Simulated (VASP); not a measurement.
# CsCd4As3 (P4/mmm) in VASP: single point with r2SCAN

Aim: the single point of CsCd4As3 with r2SCAN.

Program: VASP 6.6.1. These are calculated values, not measurements. Logs are shortened: lines on timing, memory, paths and dates and some standing lists are left out, and cuts for length are marked.

### Step 1. The cell of the first run

Symmetry: P4/mmm, No. 123, tetragonal system. Conventional cell: a = 4.534 Å, b = 4.534 Å, c = 10.931 Å, α = 90.00°, β = 90.00°, γ = 90.00°. Cs (site symmetry 4/mmm) has 8 As at 3.90 Å and 8 Cd at 4.34 Å and 4 Cs at 4.53 Å within 5.1 Å. Within 3.6 Å of Cd (site symmetry 2mm) lie 4 As at 2.71 to 2.88 Å and 5 Cd at 3.21 to 3.54 Å. Within 3.6 Å of As (site symmetry 4mm) lie 4 Cd at 2.71 Å. Within 3.8 Å of As (site symmetry 4/mmm) lie 8 Cd at 2.88 Å.

### Step 2. Single point, r2SCAN

The input, POSCAR:

```
CsCd4As3
1.0
    4.5339166475      0.0000000000      0.0000000000
    0.0000000000      4.5339166475      0.0000000000
    0.0000000000      0.0000000000     10.9307835029
Cs Cd As
1 4 3
Direct
    0.0000000000      0.0000000000      0.5000000000
    0.0000000000      0.5000000000      0.1618152881
    0.5000000000      0.0000000000      0.1618152881
    0.0000000000      0.5000000000      0.8381847119
    0.5000000000      0.0000000000      0.8381847119
    0.5000000000      0.5000000000      0.2972707882
    0.5000000000      0.5000000000      0.7027292118
    0.0000000000      0.0000000000      0.0000000000
```

The input, INCAR.step1:

```
PREC     = Accurate       # precision mode
ENCUT    = 520            # plane-wave cutoff, eV
ISMEAR   = -1             # smearing method
SIGMA    = 0.02           # smearing width, eV
LREAL    = False          # projectors in reciprocal space
LASPH    = True           # aspherical terms in the spheres
NELM     = 100            # most SCF steps
NBANDS   = 46             # bands
GGA      = PE             # functional
ALGO     = Normal         # electronic algorithm
EDIFF    = 1E-4           # SCF threshold, eV
LWAVE    = True           # write WAVECAR
LCHARG   = False          # write CHGCAR
```

The input, INCAR.step2:

```
PREC     = Accurate       # precision mode
ENCUT    = 520            # plane-wave cutoff, eV
EDIFF    = 1E-6           # SCF threshold, eV
ISMEAR   = -1             # smearing method
SIGMA    = 0.02           # smearing width, eV
LREAL    = False          # projectors in reciprocal space
LASPH    = True           # aspherical terms in the spheres
NELM     = 100            # most SCF steps
ALGO     = Normal         # electronic algorithm
ISIF     = 2              # what is computed and relaxed
LWAVE    = False          # write WAVECAR
LCHARG   = True           # write CHGCAR
METAGGA  = R2SCAN         # meta-GGA
LMIXTAU  = True         
LELF     = True           # ELF
LVHAR    = True         
NBANDS   = 46             # bands
ISTART   = 1
```

The input, KPOINTS:

```
Automatic mesh
0
Gamma
  6 6 4
```

Potentials or basis: VASP PAW PBE potentials, release 64 (Cs_sv, Cd, As).

The run is started by

```bash
$ cat potpaw_PBE.64/Cs_sv/POTCAR potpaw_PBE.64/Cd/POTCAR potpaw_PBE.64/As/POTCAR > POTCAR
$ cp INCAR.step1 INCAR
$ mpirun -np 1 vasp_std > vasp.out
$ cp INCAR.step2 INCAR
$ mpirun -np 1 vasp_std > vasp.out
```

OUTCAR:

```text
PREC = Accurate
   ENCUT = 520
   EDIFF = 1E-6
   ISMEAR = -1
   LREAL = False
   LASPH = True
   NELM = 100
   ISIF = 2
   METAGGA = R2SCAN
   ISTART = 1

 ion  position               nearest neighbor table
   1  0.000  0.000  0.500-
   2  0.000  0.500  0.162-   6 2.71   6 2.71   8 2.88   8 2.88   3 3.21   3 3.21   3 3.21   3 3.21
                             4 3.54
   3  0.500  0.000  0.162-   6 2.71   6 2.71   8 2.88   8 2.88   2 3.21   2 3.21   2 3.21   2 3.21
                             5 3.54
   4  0.000  0.500  0.838-   7 2.71   7 2.71   8 2.88   8 2.88   5 3.21   5 3.21   5 3.21   5 3.21
                             2 3.54
   5  0.500  0.000  0.838-   7 2.71   7 2.71   8 2.88   8 2.88   4 3.21   4 3.21   4 3.21   4 3.21
                             3 3.54
   6  0.500  0.500  0.297-   2 2.71   3 2.71   3 2.71   2 2.71
   7  0.500  0.500  0.703-   4 2.71   5 2.71   5 2.71   4 2.71
   8  0.000  0.000  0.000-   2 2.88   3 2.88   4 2.88   5 2.88   2 2.88   4 2.88   3 2.88   5 2.88

  LATTYP: Found a simple tetragonal cell.
 ALAT       =     4.5339166475
 C/A-ratio  =     2.4108920284

  Lattice vectors:

 A1 = (   4.5339166475,   0.0000000000,   0.0000000000)
 A2 = (   0.0000000000,   4.5339166475,   0.0000000000)
 A3 = (   0.0000000000,   0.0000000000,  10.9307835029)

Analysis of symmetry for initial positions (statically):
=====================================================================
 Subroutine PRICEL returns:
 Original cell was already a primitive cell.

 Routine SETGRP: Setting up the symmetry group for a
 simple tetragonal supercell.

 Subroutine GETGRP returns: Found 16 space group operations
 (whereof 16 operations were pure point group operations)
 out of a pool of 16 trial point group operations.

The static configuration has the point symmetry D_4h.

Analysis of symmetry for dynamics (positions and initial velocities):
=====================================================================
 Subroutine PRICEL returns:
 Original cell was already a primitive cell.

 Routine SETGRP: Setting up the symmetry group for a
 simple tetragonal supercell.

 Subroutine GETGRP returns: Found 16 space group operations
 (whereof 16 operations were pure point group operations)
 out of a pool of 16 trial point group operations.

The dynamic configuration has the point symmetry D_4h.

 Subroutine INISYM returns: Found 16 space group operations
 (whereof 16 operations are pure point group operations),
 and found     1 'primitive' translations

----------------------------------------------------------------------------------------

                                     Primitive cell

  volume of cell :     224.6976

  direct lattice vectors                    reciprocal lattice vectors
     4.533916647  0.000000000  0.000000000     0.220559855  0.000000000  0.000000000
     0.000000000  4.533916647  0.000000000     0.000000000  0.220559855  0.000000000
     0.000000000  0.000000000 10.930783503     0.000000000  0.000000000  0.091484750

  length of vectors
     4.533916647  4.533916647 10.930783503     0.220559855  0.220559855  0.091484750

  position of ions in fractional coordinates (direct lattice)
     0.000000000  0.000000000  0.500000000
     0.000000000  0.500000000  0.161815288
     0.500000000  0.000000000  0.161815288
     0.000000000  0.500000000  0.838184712
     0.500000000  0.000000000  0.838184712
     0.500000000  0.500000000  0.297270788
     0.500000000  0.500000000  0.702729212
     0.000000000  0.000000000  0.000000000

  ion indices of the primitive-cell ions
   primitive index   ion index
                 1           1
                 2           2
                 3           3
                 4           4
                 5           5
                 6           6
                 7           7
                 8           8

----------------------------------------------------------------------------------------

 KPOINTS: Automatic mesh

Automatic generation of k-mesh.
 Grid dimensions read from file:
 generate k-points for:    6    6    4

 Generating k-lattice:

  Cartesian coordinates                     Fractional coordinates (reciprocal lattice)
     0.036759976  0.000000000  0.000000000     0.166666667  0.000000000  0.000000000
     0.000000000  0.036759976  0.000000000     0.000000000  0.166666667  0.000000000
     0.000000000  0.000000000  0.022871188     0.000000000  0.000000000  0.250000000

  Length of vectors
     0.036759976  0.036759976  0.022871188

  Shift w.r.t. Gamma in fractional coordinates (k-lattice)
     0.000000000  0.000000000  0.000000000

 Subroutine IBZKPT returns following result:
 ===========================================

 Found     30 irreducible k-points:

 Following reciprocal coordinates:
            Coordinates               Weight
  0.000000  0.000000  0.000000      1.000000
  0.166667  0.000000  0.000000      4.000000
  0.333333  0.000000  0.000000      4.000000
  0.500000  0.000000  0.000000      2.000000
  0.166667  0.166667  0.000000      4.000000
  0.333333  0.166667  0.000000      8.000000
[... 16 lines left out ...]
  0.333333  0.000000  0.500000      4.000000
  0.500000  0.000000  0.500000      2.000000
 [... further k-points ...]
   k-points           NKPTS =     30   k-points in BZ     NKDIM =     30   number of bands    NBANDS=     46
   number of dos      NEDOS =    301   number of ions     NIONS =      8
   total plane-waves  NPLWV = 108864
   dimension x,y,z NGX =    36 NGY =   36 NGZ =   84
   dimension x,y,z NGXF=    72 NGYF=   72 NGZF=  168
   ions per type =               1   4   3
   NGX,Y,Z   is equivalent  to a cutoff of  13.20, 13.20, 12.78 a.u.
   NGXF,Y,Z  is equivalent  to a cutoff of  26.40, 26.40, 25.55 a.u.
 SYSTEM =  unknown system
   PREC   = accura    normal or accurate (medium, high low for compatibility)
   ISTART =      1    job   : 0-new  1-cont  2-samecut
   ICHARG =      0    charge: 1-file 2-atom 10-const
   ISPIN  =      1    spin polarized calculation?
   LNONCOLLINEAR =      F non collinear calculations
   LSORBIT =      F    spin-orbit coupling
   LASPH  =      T    aspherical Exc in radial PAW
   ENCUT  =  520.0 eV  38.22 Ry    6.18 a.u.   8.43  8.43 20.32*2*pi/ulx,y,z
   NELM   =    100;   NELMIN=  2; NELMDL=  0     # of ELM steps
   EDIFF  = 0.1E-05   stopping-criterion for ELM
   LREAL  =      F    real-space projection
   EDIFFG = 0.1E-04   stopping-criterion for IOM
   NSW    =      0    number of steps for IOM
   IBRION =     -1    ionic relax: 0-MD 1-quasi-New 2-CG
   NFREE  =      0    steps in history (QN), initial steepest desc. (CG)
   ISIF   =      2    stress and relaxation
   ISYM   =      2    0-nonsym 1-usesym 2-fastsym
   POTIM  = 0.5000    time-step for ionic-motion
   TEBEG  =    0.0;   TEEND  =   0.0 temperature during run
   PSTRESS=    0.0 pullay stress
   NELECT =      72.0000    total number of electrons
   NUPDOWN=      -1.0000    fix difference up-down
   EMIN   =  10.00;   EMAX   =-10.00  energy-range for DOS
   EFERMI =   0.00;   METHOD = LEGACY
   ISMEAR =    -1;   SIGMA  =   0.02  broadening in eV -4-tet -1-fermi 0-gaus
   EFERMI_NEDOS =   21; number of points for ismear=-14 and -15
   IALGO  =     38    algorithm
   IMIX   =      4    mixing-type and parameters
     AMIX     =   0.40;   BMIX     =  1.00
     AMIX_MAG =   1.60;   BMIX_MAG =  1.00
  volume/ion in A,a.u.               =      28.09       189.54
  Fermi-wavevector in a.u.,A,eV,Ry     =   1.120262  2.116988 17.075129  1.254987
  Thomas-Fermi vector in A             =   2.256907
   LORBIT       =      0    0 simple, 1 ext, 2 COOP (PROOUT), +10 PAW based schemes
   METAGGA = R2SCAN    functional components
   LHFCALC =     F    Hartree Fock is set to
   AEXX    =    0.0000 exact exchange contribution
   IVDW    =     0    specifies the selected vdW correction
   LEPSILON=     F    determine dielectric tensor
   LRPA    =     F    only Hartree local field effects (RPA)
 non-spin polarized calculation
  energy-cutoff  :      520.00
  volume of cell :      224.70
 maximum number of plane-waves:      6077
 NGX is ok and might be reduce to    36
   NGX = 17   NGY = 17   NGZ = 41

 number of electron      72.0000001 magnetization

 Free energy of the ion-electron system (eV)
  ---------------------------------------------------
  ext. energy  EPLUGINS =         0.00000000
  ---------------------------------------------------
  free energy    TOTEN  =      -152.39619850 eV

  energy without entropy =     -152.39619850  energy(sigma->0) =     -152.39619850

 E-fermi :   2.5210     XC(G=0):  -9.7454

 val. band max:        2.2225836749   @ k =   0.0000   0.0000   0.0000
 cond. band min:       2.8334666092   @ k =   0.0000   0.0000   0.0000
 fundamental gap:      0.6108829343
 Fermi energy:         2.5210388999

 k-point     1 :       0.0000    0.0000    0.0000
  band No.  band energies     occupation
      1     -20.6078      2.00000
      2      -9.6135      2.00000
      3      -9.2240      2.00000
      4      -9.0844      2.00000
      5      -7.2933      2.00000
      6      -7.2685      2.00000
[... 38 lines left out ...]
     45       7.0163      0.00000
     46       7.5520      0.00000

 k-point     2 :       0.1667    0.0000    0.0000
  band No.  band energies     occupation
      1     -20.6013      2.00000
      2      -9.5458      2.00000
      3      -9.1551      2.00000
      4      -9.0699      2.00000
      5      -7.2450      2.00000
      6      -7.2185      2.00000
[... 38 lines left out ...]
     45       6.6081      0.00000
     46       7.6587      0.00000

 k-point     3 :       0.3333    0.0000    0.0000
  band No.  band energies     occupation
      1     -20.5882      2.00000
      2      -9.4052      2.00000
      3      -9.0542      2.00000
      4      -9.0100      2.00000
      5      -7.2203      2.00000
      6      -7.1745      2.00000
[... 1018 lines left out ...]
     45       7.3119      0.00000
     46       7.4125      0.00000

 k-point    24 :       0.5000    0.0000    0.5000
  band No.  band energies     occupation
      1     -20.5816      2.00000
      2      -9.3301      2.00000
      3      -9.0515      2.00000
      4      -8.9394      2.00000
      5      -7.2729      2.00000
      6      -7.1661      2.00000
[... 38 lines left out ...]
     45       7.2943      0.00000
     46       7.3954      0.00000

 [... further k-points ...]

------------------------ aborting loop because EDIFF is reached ----------------------------------------

  FORCE on cell =-STRESS in cart. coord.  units (eV):
  Direction    XX          YY          ZZ          XY          YZ          ZX
  --------------------------------------------------------------------------------------
  -------------------------------------------------------------------------------------
  Total        0.3469291      0.3469291      0.3465840      0.0000000      0.0000000      0.0000000
  in kB        2.4737341      2.4737341      2.4712733      0.0000000      0.0000000      0.0000000
  external PRESSURE =       2.4729138 kB  Pullay stress =       0.0000000 kB

 VOLUME and BASIS-vectors are now :
 -----------------------------------------------------------------------------
  energy-cutoff  :      520.00
  volume of cell :      224.70
      direct lattice vectors                 reciprocal lattice vectors
     4.533916647  0.000000000  0.000000000     0.220559855  0.000000000  0.000000000
     0.000000000  4.533916647  0.000000000     0.000000000  0.220559855  0.000000000
     0.000000000  0.000000000 10.930783503     0.000000000  0.000000000  0.091484750

 POSITION                                       TOTAL-FORCE (eV/Angst)
 -----------------------------------------------------------------------------------
      0.00000      0.00000      5.46539        -0.000000     -0.000000      0.000000
      0.00000      2.26696      1.76877        -0.000000      0.000000     -0.006751
      2.26696      0.00000      1.76877         0.000000     -0.000000     -0.006751
      0.00000      2.26696      9.16202        -0.000000      0.000000      0.006751
      2.26696      0.00000      9.16202        -0.000000     -0.000000      0.006751
      2.26696      2.26696      3.24940        -0.000000     -0.000000      0.047467
      2.26696      2.26696      7.68138        -0.000000     -0.000000     -0.047467
      0.00000      0.00000      0.00000        -0.000000     -0.000000      0.000000
 -----------------------------------------------------------------------------------
    total drift:                                0.000000     -0.000000      0.000000

  FREE ENERGIE OF THE ION-ELECTRON SYSTEM (eV)
  ---------------------------------------------------
  free  energy   TOTEN  =      -152.3961985015 eV

  energy  without entropy=     -152.3961984979  energy(sigma->0) =     -152.39619850
```

It took 14 min on 1 thread of Intel Xeon 8259CL, shared host; peak memory 0.54 GiB.

Results:

```yaml
Free_energy: -152.3962 eV
Pressure: 0.2 GPa
Largest_force: 0.047 eV/Å
Band_gap_on_the_k_mesh: 0.61 eV
```

Forces in eV/Å, atoms in the order of the input:
```
Cs   0.000  0.000  0.000
Cd   0.000  0.000 -0.007
Cd   0.000  0.000 -0.007
Cd   0.000  0.000  0.007
Cd   0.000  0.000  0.007
As   0.000  0.000  0.047
As   0.000  0.000 -0.047
As   0.000  0.000  0.000
```

Caveat: semilocal functionals underestimate gaps, and a narrow one can read as zero; the PAW data sets were made with another functional, which shifts forces and pressure a little; spin-orbit coupling is left out, which moves the levels of the heavy elements. A k mesh can miss the band edges.
